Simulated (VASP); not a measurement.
# AlNi3 (R3m) in VASP: further runs, part 2 of 2

VASP 6.6.1.

**3. Xc static, PW91, collinear spin, ferromagnetic start**

Input file POSCAR.step1:

```
AlNi3
1.0
    3.5579387253      0.0000000000      0.0000000000
    0.0000000000      3.5579387253      0.0000000000
    0.0000000000      0.0000000000      3.5579387253
Ni Al
3 1
Direct
    0.5000000000      0.5000000000      0.0000000000
    0.5000000000      0.0000000000      0.5000000000
    0.0000000000      0.5000000000      0.5000000000
    0.0000000000      0.0000000000      0.0000000000
```

Input file POSCAR.step2:

```
AlNi3
1.0
    3.5230547267      0.0000000000      0.0000000000
    0.0000000000      3.5230547267      0.0000000000
    0.0000000000      0.0000000000      3.5230547267
Ni Al
3 1
Direct
    0.5000000000      0.5000000000      0.0000000000
    0.5000000000      0.0000000000      0.5000000000
    0.0000000000      0.5000000000      0.5000000000
    0.0081938900      0.0081938900      0.0081938900
```

Input file INCAR:

```
SYSTEM = AlNi3
  PREC = Accurate
  ENCUT = 520
  EDIFF = 1E-7
  ISMEAR = 1
  SIGMA = 0.1
  LREAL = .FALSE.
  LASPH = .TRUE.
  GGA_COMPAT = .FALSE.
  ALGO = Normal
  NELM = 150
  ISIF = 2
  LWAVE = .FALSE.
  LCHARG = .FALSE.
  ISPIN = 2
  MAGMOM = 1 1 1 0
  LORBIT = 11
  LMAXMIX = 4
  GGA = 91
  VOSKOWN = 0
  NBANDS = 28
  KPAR = 4
```

Input file KPOINTS:

```
k-points
0
Gamma
  9 9 9
```

Potentials or basis: VASP PAW PBE potentials, release 64 (Ni, Al).

Launch:

```
$ cat potpaw_PBE.64/Ni/POTCAR potpaw_PBE.64/Al/POTCAR > POTCAR
$ cp POSCAR.step1 POSCAR
$ mpirun -np 4 vasp_std > vasp.out
$ rm WAVECAR CHG
$ cp POSCAR.step2 POSCAR
$ mpirun -np 4 vasp_std > vasp.out
```

OUTCAR:

```text
SYSTEM = AlNi3
   PREC = Accurate
   ENCUT = 520
   EDIFF = 1E-7
   ISMEAR = 1
   LREAL = .FALSE.
   LASPH = .TRUE.
   NELM = 150
   ISIF = 2
   ISPIN = 2
   LORBIT = 11
   GGA = 91

 ion  position               nearest neighbor table
   1  0.500  0.500  0.000-   4 2.45   3 2.49   2 2.49   2 2.49   3 2.49   2 2.49   2 2.49   3 2.49
                             3 2.49   4 2.49   4 2.49   4 2.53
   2  0.500  0.000  0.500-   4 2.45   3 2.49   1 2.49   1 2.49   1 2.49   3 2.49   1 2.49   3 2.49
                             3 2.49   4 2.49   4 2.49   4 2.53
   3  0.000  0.500  0.500-   4 2.45   2 2.49   1 2.49   1 2.49   2 2.49   1 2.49   2 2.49   1 2.49
                             2 2.49   4 2.49   4 2.49   4 2.53
   4  0.008  0.008  0.008-   1 2.45   2 2.45   3 2.45   2 2.49   3 2.49   1 2.49   3 2.49   1 2.49
                             2 2.49   3 2.53   2 2.53   1 2.53

  LATTYP: Found a simple cubic cell.
 ALAT       =     3.5230547267

  Lattice vectors:

 A1 = (   3.5230547267,   0.0000000000,   0.0000000000)
 A2 = (   0.0000000000,   3.5230547267,   0.0000000000)
 A3 = (   0.0000000000,   0.0000000000,   3.5230547267)

Analysis of symmetry for initial positions (statically):
=====================================================================
 Subroutine PRICEL returns:
 Original cell was already a primitive cell.

 Routine SETGRP: Setting up the symmetry group for a
 simple cubic supercell.

 Subroutine GETGRP returns: Found  6 space group operations
 (whereof  6 operations were pure point group operations)
 out of a pool of 48 trial point group operations.

The static configuration has the point symmetry C_3v.

Analysis of symmetry for dynamics (positions and initial velocities):
=====================================================================
 Subroutine PRICEL returns:
 Original cell was already a primitive cell.

 Routine SETGRP: Setting up the symmetry group for a
 simple cubic supercell.

 Subroutine GETGRP returns: Found  6 space group operations
 (whereof  6 operations were pure point group operations)
 out of a pool of 48 trial point group operations.

The dynamic configuration has the point symmetry C_3v.

Analysis of structural, dynamic, and magnetic symmetry:
[... 172 lines left out ...]

 val. band max:        9.8793071165   @ k =   0.3333   0.2222   0.2222
 cond. band min:       9.8870743594   @ k =   0.0000   0.0000   0.0000
 fundamental gap:      0.0077672430
 Fermi energy:         9.8824425786

 spin component 1

 k-point     1 :       0.0000    0.0000    0.0000
  band No.  band energies     occupation
      1      -0.2465      1.00000
      2       5.4212      1.00000
      3       6.1066      1.00000
      4       6.1066      1.00000
      5       6.4719      1.00000
      6       6.4752      1.00000
[... 733 lines left out ...]
     27      22.4559      0.00000
     28      25.6216      0.00000

 [... further k-points ...]

 spin component 2

 k-point     1 :       0.0000    0.0000    0.0000
  band No.  band energies     occupation
      1      -0.2689      1.00000
      2       5.5015      1.00000
      3       6.2461      1.00000
      4       6.2461      1.00000
      5       6.7232      1.00000
      6       6.7271      1.00000
[... 733 lines left out ...]
     27      22.4849      0.00000
     28      25.5914      0.00000

 [... further k-points ...]
[... 5 lines left out ...]
  --------------------------------------------------------------------------------------
  -------------------------------------------------------------------------------------
  Total        2.0630054      2.0630054      2.0630054      0.0176974      0.0176974      0.0176974
  in kB       75.5879850     75.5879850     75.5879850      0.6484283      0.6484283      0.6484283
  external PRESSURE =      75.5879850 kB  Pullay stress =       0.0000000 kB

 VOLUME and BASIS-vectors are now :
 -----------------------------------------------------------------------------
  energy-cutoff  :      520.00
  volume of cell :       43.73
      direct lattice vectors                 reciprocal lattice vectors
     3.523054727  0.000000000  0.000000000     0.283844583  0.000000000  0.000000000
     0.000000000  3.523054727  0.000000000     0.000000000  0.283844583  0.000000000
     0.000000000  0.000000000  3.523054727     0.000000000  0.000000000  0.283844583

 POSITION                                       TOTAL-FORCE (eV/Angst)
 -----------------------------------------------------------------------------------
      1.76153      1.76153      0.00000         0.130189      0.130189     -0.014827
      1.76153      0.00000      1.76153         0.130189     -0.014827      0.130189
      0.00000      1.76153      1.76153        -0.014827      0.130189      0.130189
      0.02887      0.02887      0.02887        -0.245551     -0.245551     -0.245551
 -----------------------------------------------------------------------------------
    total drift:                                0.000033      0.000033      0.000033

  FREE ENERGIE OF THE ION-ELECTRON SYSTEM (eV)
  ---------------------------------------------------
  free  energy   TOTEN  =       -21.8033160185 eV

  energy  without entropy=      -21.8029759729  energy(sigma->0) =      -21.80320267

 total charge

# of ion       s       p       d       tot
------------------------------------------
    1        0.508   0.543   8.410   9.462
    2        0.508   0.543   8.410   9.462
    3        0.508   0.543   8.410   9.462
    4        0.411   0.406   0.000   0.817
--------------------------------------------------
tot          1.936   2.035  25.231  29.202

 magnetization (x)

# of ion       s       p       d       tot
------------------------------------------
    1       -0.003  -0.009   0.250   0.238
    2       -0.003  -0.009   0.250   0.238
    3       -0.003  -0.009   0.250   0.238
    4       -0.001  -0.007   0.000  -0.008
--------------------------------------------------
tot         -0.010  -0.034   0.751   0.707
```

OUTCAR.step1:

```text
SYSTEM = AlNi3
   PREC = Accurate
   ENCUT = 520
   EDIFF = 1E-7
   ISMEAR = 1
   LREAL = .FALSE.
   LASPH = .TRUE.
   NELM = 150
   ISIF = 2
[... 1764 lines left out ...]
    1        0.495   0.516   8.395   9.406
    2        0.495   0.516   8.395   9.406
    3        0.495   0.516   8.395   9.406
    4        0.407   0.393   0.000   0.800
--------------------------------------------------
tot          1.893   1.941  25.186  29.019

 magnetization (x)

# of ion       s       p       d       tot
------------------------------------------
    1       -0.003  -0.009   0.257   0.245
    2       -0.003  -0.009   0.257   0.245
    3       -0.003  -0.009   0.257   0.245
    4       -0.001  -0.007   0.000  -0.008
--------------------------------------------------
tot         -0.010  -0.035   0.772   0.727
```

OSZICAR.step1:

```text
N       E                     dE             d eps       ncg     rms          rms(c)
DAV:   1     0.196403348515E+03    0.19640E+03   -0.14147E+04  3992   0.153E+03
DAV:   2    -0.130431249488E+02   -0.20945E+03   -0.19488E+03  3928   0.294E+02
DAV:   3    -0.254303584233E+02   -0.12387E+02   -0.11620E+02  4332   0.894E+01
DAV:   4    -0.256577655022E+02   -0.22741E+00   -0.22697E+00  4484   0.115E+01
DAV:   5    -0.256665043874E+02   -0.87389E-02   -0.87378E-02  4676   0.202E+00    0.198E+01
DAV:   6    -0.267836509559E+02   -0.11171E+01   -0.31941E+01  4608   0.992E+01    0.209E+01
DAV:   7    -0.219085210286E+02    0.48751E+01   -0.11086E+01  4708   0.546E+01    0.249E+00
DAV:   8    -0.218734139400E+02    0.35107E-01   -0.19986E-01  4176   0.303E+00    0.141E+00
DAV:   9    -0.218513961578E+02    0.22018E-01   -0.18054E-02  5412   0.186E+00    0.684E-01
DAV:  10    -0.218501083048E+02    0.12879E-02   -0.20233E-03  4972   0.431E-01    0.133E-01
DAV:  11    -0.218500620217E+02    0.46283E-04   -0.19759E-04  4680   0.163E-01    0.698E-02
DAV:  12    -0.218500458010E+02    0.16221E-04   -0.26791E-05  5496   0.782E-02    0.511E-02
DAV:  13    -0.218500409520E+02    0.48490E-05   -0.59408E-06  4828   0.325E-02    0.163E-02
DAV:  14    -0.218500409161E+02    0.35884E-07   -0.11960E-06  4992   0.146E-02    0.701E-03
DAV:  15    -0.218500404992E+02    0.41695E-06   -0.24177E-07  4364   0.671E-03    0.232E-03
DAV:  16    -0.218500403368E+02    0.16239E-06   -0.51189E-08  2212   0.244E-03    0.631E-04
DAV:  17    -0.218500402781E+02    0.58707E-07   -0.77516E-09  2156   0.892E-04
   1 F= -.21850040E+02 E0= -.21849909E+02  d E =-.393504E-03  mag=     0.6881
```

It took 72 s on 4 MPI ranks of Intel Xeon Platinum 8488C (Sapphire Rapids), shared host; peak memory 0.27 GiB.

Results:

```
Free energy                                           : -21.8033 eV
Pressure                                              : 7.6 GPa
Largest force                                         : 0.425 eV/Å
Band gap on the k mesh                                : none (metal or under the smearing width)
Net moment                                            : 0.67 μB per cell
Site moments                                          : Ni +0.24; Al -0.01 μB
Valence electrons inside the program's atomic spheres : Ni 9.46; Al 0.82
```

Forces in eV/Å, atoms in the order of the input:
```
Ni   0.130  0.130 -0.015
Ni   0.130 -0.015  0.130
Ni  -0.015  0.130  0.130
Al  -0.246 -0.246 -0.246
```

Stress tensor (GPa, compression positive):
```
7.56 0.06 0.06
0.06 7.56 0.06
0.06 0.06 7.56
```

Levels at points of the mesh, in eV from the Fermi level:
Spin up:
```csv
k point,band 14,band 15,band 16,band 17,band 18,band 19,band 20,band 21
"(0.00, 0.00, 0.00)",-0.04,-0.04,-0.04,0.91,0.91,0.91,6.76,6.76
```
Spin down:
```
           k point  band 14  band 15  band 16  band 17  band 18  band 19
(0.00, 0.00, 0.00)     0.34     0.34     0.34     0.88     0.88     0.88
```

Caveat: the PAW data sets were made with another functional, which shifts forces and pressure a little.

**4. Xc static, PW91, collinear spin, ferromagnetic start**

POSCAR.step1 is that of step 3.

POSCAR.step2 is that of step 3.

Edit INCAR of step 3 so:

```diff
@@ -19,3 +19,3 @@
   GGA = 91
-  VOSKOWN = 0
+  VOSKOWN = 1
   NBANDS = 28
```

KPOINTS is that of step 3.

Potentials or basis: VASP PAW PBE potentials, release 64 (Ni, Al).

Launch:

```
$ cat potpaw_PBE.64/Ni/POTCAR potpaw_PBE.64/Al/POTCAR > POTCAR
$ cp POSCAR.step1 POSCAR
$ mpirun -np 4 vasp_std > vasp.out
$ rm WAVECAR CHG
$ cp POSCAR.step2 POSCAR
$ mpirun -np 4 vasp_std > vasp.out
```

OUTCAR:

```text
SYSTEM = AlNi3
   PREC = Accurate
   ENCUT = 520
   EDIFF = 1E-7
   ISMEAR = 1
   LREAL = .FALSE.
   LASPH = .TRUE.
   NELM = 150
   ISIF = 2
   ISPIN = 2
   LORBIT = 11
   GGA = 91

 ion  position               nearest neighbor table
   1  0.500  0.500  0.000-   4 2.45   3 2.49   2 2.49   2 2.49   3 2.49   2 2.49   2 2.49   3 2.49
                             3 2.49   4 2.49   4 2.49   4 2.53
   2  0.500  0.000  0.500-   4 2.45   3 2.49   1 2.49   1 2.49   1 2.49   3 2.49   1 2.49   3 2.49
                             3 2.49   4 2.49   4 2.49   4 2.53
   3  0.000  0.500  0.500-   4 2.45   2 2.49   1 2.49   1 2.49   2 2.49   1 2.49   2 2.49   1 2.49
                             2 2.49   4 2.49   4 2.49   4 2.53
   4  0.008  0.008  0.008-   1 2.45   2 2.45   3 2.45   2 2.49   3 2.49   1 2.49   3 2.49   1 2.49
                             2 2.49   3 2.53   2 2.53   1 2.53

  LATTYP: Found a simple cubic cell.
 ALAT       =     3.5230547267

  Lattice vectors:

 A1 = (   3.5230547267,   0.0000000000,   0.0000000000)
 A2 = (   0.0000000000,   3.5230547267,   0.0000000000)
 A3 = (   0.0000000000,   0.0000000000,   3.5230547267)

Analysis of symmetry for initial positions (statically):
[... 1706 lines left out ...]
  --------------------------------------------------------------------------------------
  -------------------------------------------------------------------------------------
  Total        2.0692876      2.0692876      2.0692876      0.0177117      0.0177117      0.0177117
  in kB       75.8181657     75.8181657     75.8181657      0.6489537      0.6489537      0.6489537
  external PRESSURE =      75.8181657 kB  Pullay stress =       0.0000000 kB

 VOLUME and BASIS-vectors are now :
 -----------------------------------------------------------------------------
  energy-cutoff  :      520.00
  volume of cell :       43.73
      direct lattice vectors                 reciprocal lattice vectors
     3.523054727  0.000000000  0.000000000     0.283844583  0.000000000  0.000000000
     0.000000000  3.523054727  0.000000000     0.000000000  0.283844583  0.000000000
     0.000000000  0.000000000  3.523054727     0.000000000  0.000000000  0.283844583

 POSITION                                       TOTAL-FORCE (eV/Angst)
 -----------------------------------------------------------------------------------
      1.76153      1.76153      0.00000         0.130212      0.130212     -0.014842
      1.76153      0.00000      1.76153         0.130212     -0.014842      0.130212
      0.00000      1.76153      1.76153        -0.014842      0.130212      0.130212
      0.02887      0.02887      0.02887        -0.245582     -0.245582     -0.245582
 -----------------------------------------------------------------------------------
    total drift:                                0.000019      0.000019      0.000020

  FREE ENERGIE OF THE ION-ELECTRON SYSTEM (eV)
  ---------------------------------------------------
  free  energy   TOTEN  =       -21.8054152981 eV

  energy  without entropy=      -21.8049460210  energy(sigma->0) =      -21.80525887

 total charge

# of ion       s       p       d       tot
------------------------------------------
    1        0.508   0.543   8.410   9.462
    2        0.508   0.543   8.410   9.462
    3        0.508   0.543   8.410   9.462
    4        0.411   0.406   0.000   0.817
--------------------------------------------------
tot          1.936   2.036  25.230  29.202

 magnetization (x)

# of ion       s       p       d       tot
------------------------------------------
    1       -0.003  -0.010   0.257   0.244
    2       -0.003  -0.010   0.257   0.244
    3       -0.003  -0.010   0.257   0.244
    4       -0.001  -0.008   0.000  -0.009
--------------------------------------------------
tot         -0.010  -0.037   0.770   0.723
```

OUTCAR.step1:

```text
SYSTEM = AlNi3
   PREC = Accurate
   ENCUT = 520
   EDIFF = 1E-7
   ISMEAR = 1
   LREAL = .FALSE.
   LASPH = .TRUE.
   NELM = 150
   ISIF = 2
[... 1764 lines left out ...]
    1        0.495   0.516   8.395   9.406
    2        0.495   0.516   8.395   9.406
    3        0.495   0.516   8.395   9.406
    4        0.408   0.393   0.000   0.800
--------------------------------------------------
tot          1.893   1.941  25.185  29.019

 magnetization (x)

# of ion       s       p       d       tot
------------------------------------------
    1       -0.003  -0.010   0.263   0.250
    2       -0.003  -0.010   0.263   0.250
    3       -0.003  -0.010   0.263   0.250
    4       -0.001  -0.008   0.000  -0.009
--------------------------------------------------
tot         -0.010  -0.037   0.788   0.741
```

OSZICAR.step1:

```text
N       E                     dE             d eps       ncg     rms          rms(c)
DAV:   1     0.196409027589E+03    0.19641E+03   -0.14147E+04  3992   0.153E+03
DAV:   2    -0.130398856050E+02   -0.20945E+03   -0.19489E+03  3928   0.294E+02
DAV:   3    -0.254268435842E+02   -0.12387E+02   -0.11627E+02  4332   0.894E+01
DAV:   4    -0.256542050357E+02   -0.22736E+00   -0.22693E+00  4484   0.115E+01
DAV:   5    -0.256629401467E+02   -0.87351E-02   -0.87340E-02  4668   0.202E+00    0.198E+01
DAV:   6    -0.267782209659E+02   -0.11153E+01   -0.32013E+01  4608   0.992E+01    0.209E+01
DAV:   7    -0.219096420456E+02    0.48686E+01   -0.11083E+01  4708   0.546E+01    0.252E+00
DAV:   8    -0.218760553583E+02    0.33587E-01   -0.20106E-01  4204   0.307E+00    0.143E+00
DAV:   9    -0.218539711016E+02    0.22084E-01   -0.18814E-02  5424   0.190E+00    0.628E-01
DAV:  10    -0.218523565168E+02    0.16146E-02   -0.20940E-03  4980   0.427E-01    0.110E-01
DAV:  11    -0.218522771202E+02    0.79397E-04   -0.15267E-04  4548   0.136E-01    0.746E-02
DAV:  12    -0.218522482494E+02    0.28871E-04   -0.25631E-05  5504   0.749E-02    0.463E-02
DAV:  13    -0.218522430925E+02    0.51569E-05   -0.47777E-06  4636   0.248E-02    0.166E-02
DAV:  14    -0.218522422948E+02    0.79772E-06   -0.81771E-07  5204   0.127E-02    0.691E-03
DAV:  15    -0.218522415990E+02    0.69587E-06   -0.27134E-07  4512   0.690E-03    0.248E-03
DAV:  16    -0.218522417703E+02   -0.17131E-06   -0.54068E-08  2220   0.310E-03    0.722E-04
DAV:  17    -0.218522417040E+02    0.66239E-07   -0.92650E-09  2172   0.933E-04
   1 F= -.21852242E+02 E0= -.21852066E+02  d E =-.526650E-03  mag=     0.6996
```

Wall time 74 s (4 MPI ranks of Intel Xeon Platinum 8488C (Sapphire Rapids), shared host); peak memory 0.26 GiB.

What came out:

```yaml
Free_energy: -21.8054 eV
Pressure: 7.6 GPa
Largest_force: 0.425 eV/Å
Band_gap_on_the_k_mesh: none (metal or under the smearing width)
Net_moment: 0.69 μB per cell
Site_moments: Ni +0.24; Al -0.01 μB
Valence_electrons_inside_the_program's_atomic_spheres: Ni 9.46; Al 0.82
```

Forces in eV/Å, atoms in the order of the input:
```
Ni   0.130  0.130 -0.015
Ni   0.130 -0.015  0.130
Ni  -0.015  0.130  0.130
Al  -0.246 -0.246 -0.246
```

Stress tensor (GPa, compression positive):
```
7.58 0.06 0.06
0.06 7.58 0.06
0.06 0.06 7.58
```

Levels at points of the mesh, in eV from the Fermi level:
Spin up:
| k point | band 14 | band 15 | band 16 | band 17 | band 18 | band 19 | band 20 | band 21 |
| --- | --- | --- | --- | --- | --- | --- | --- | --- |
| (0.00, 0.00, 0.00) | -0.05 | -0.05 | -0.05 | 0.90 | 0.90 | 0.91 | 6.76 | 6.76 |
Spin down:
```tsv
k point	band 12	band 13	band 14	band 15	band 16	band 17	band 18	band 19	band 20	band 21
(0.00, 0.00, 0.00)	-0.41	0.01	0.35	0.35	0.35	0.87	0.87	0.87	6.84	6.84
```

Caveat: the PAW data sets were made with another functional, which shifts forces and pressure a little.
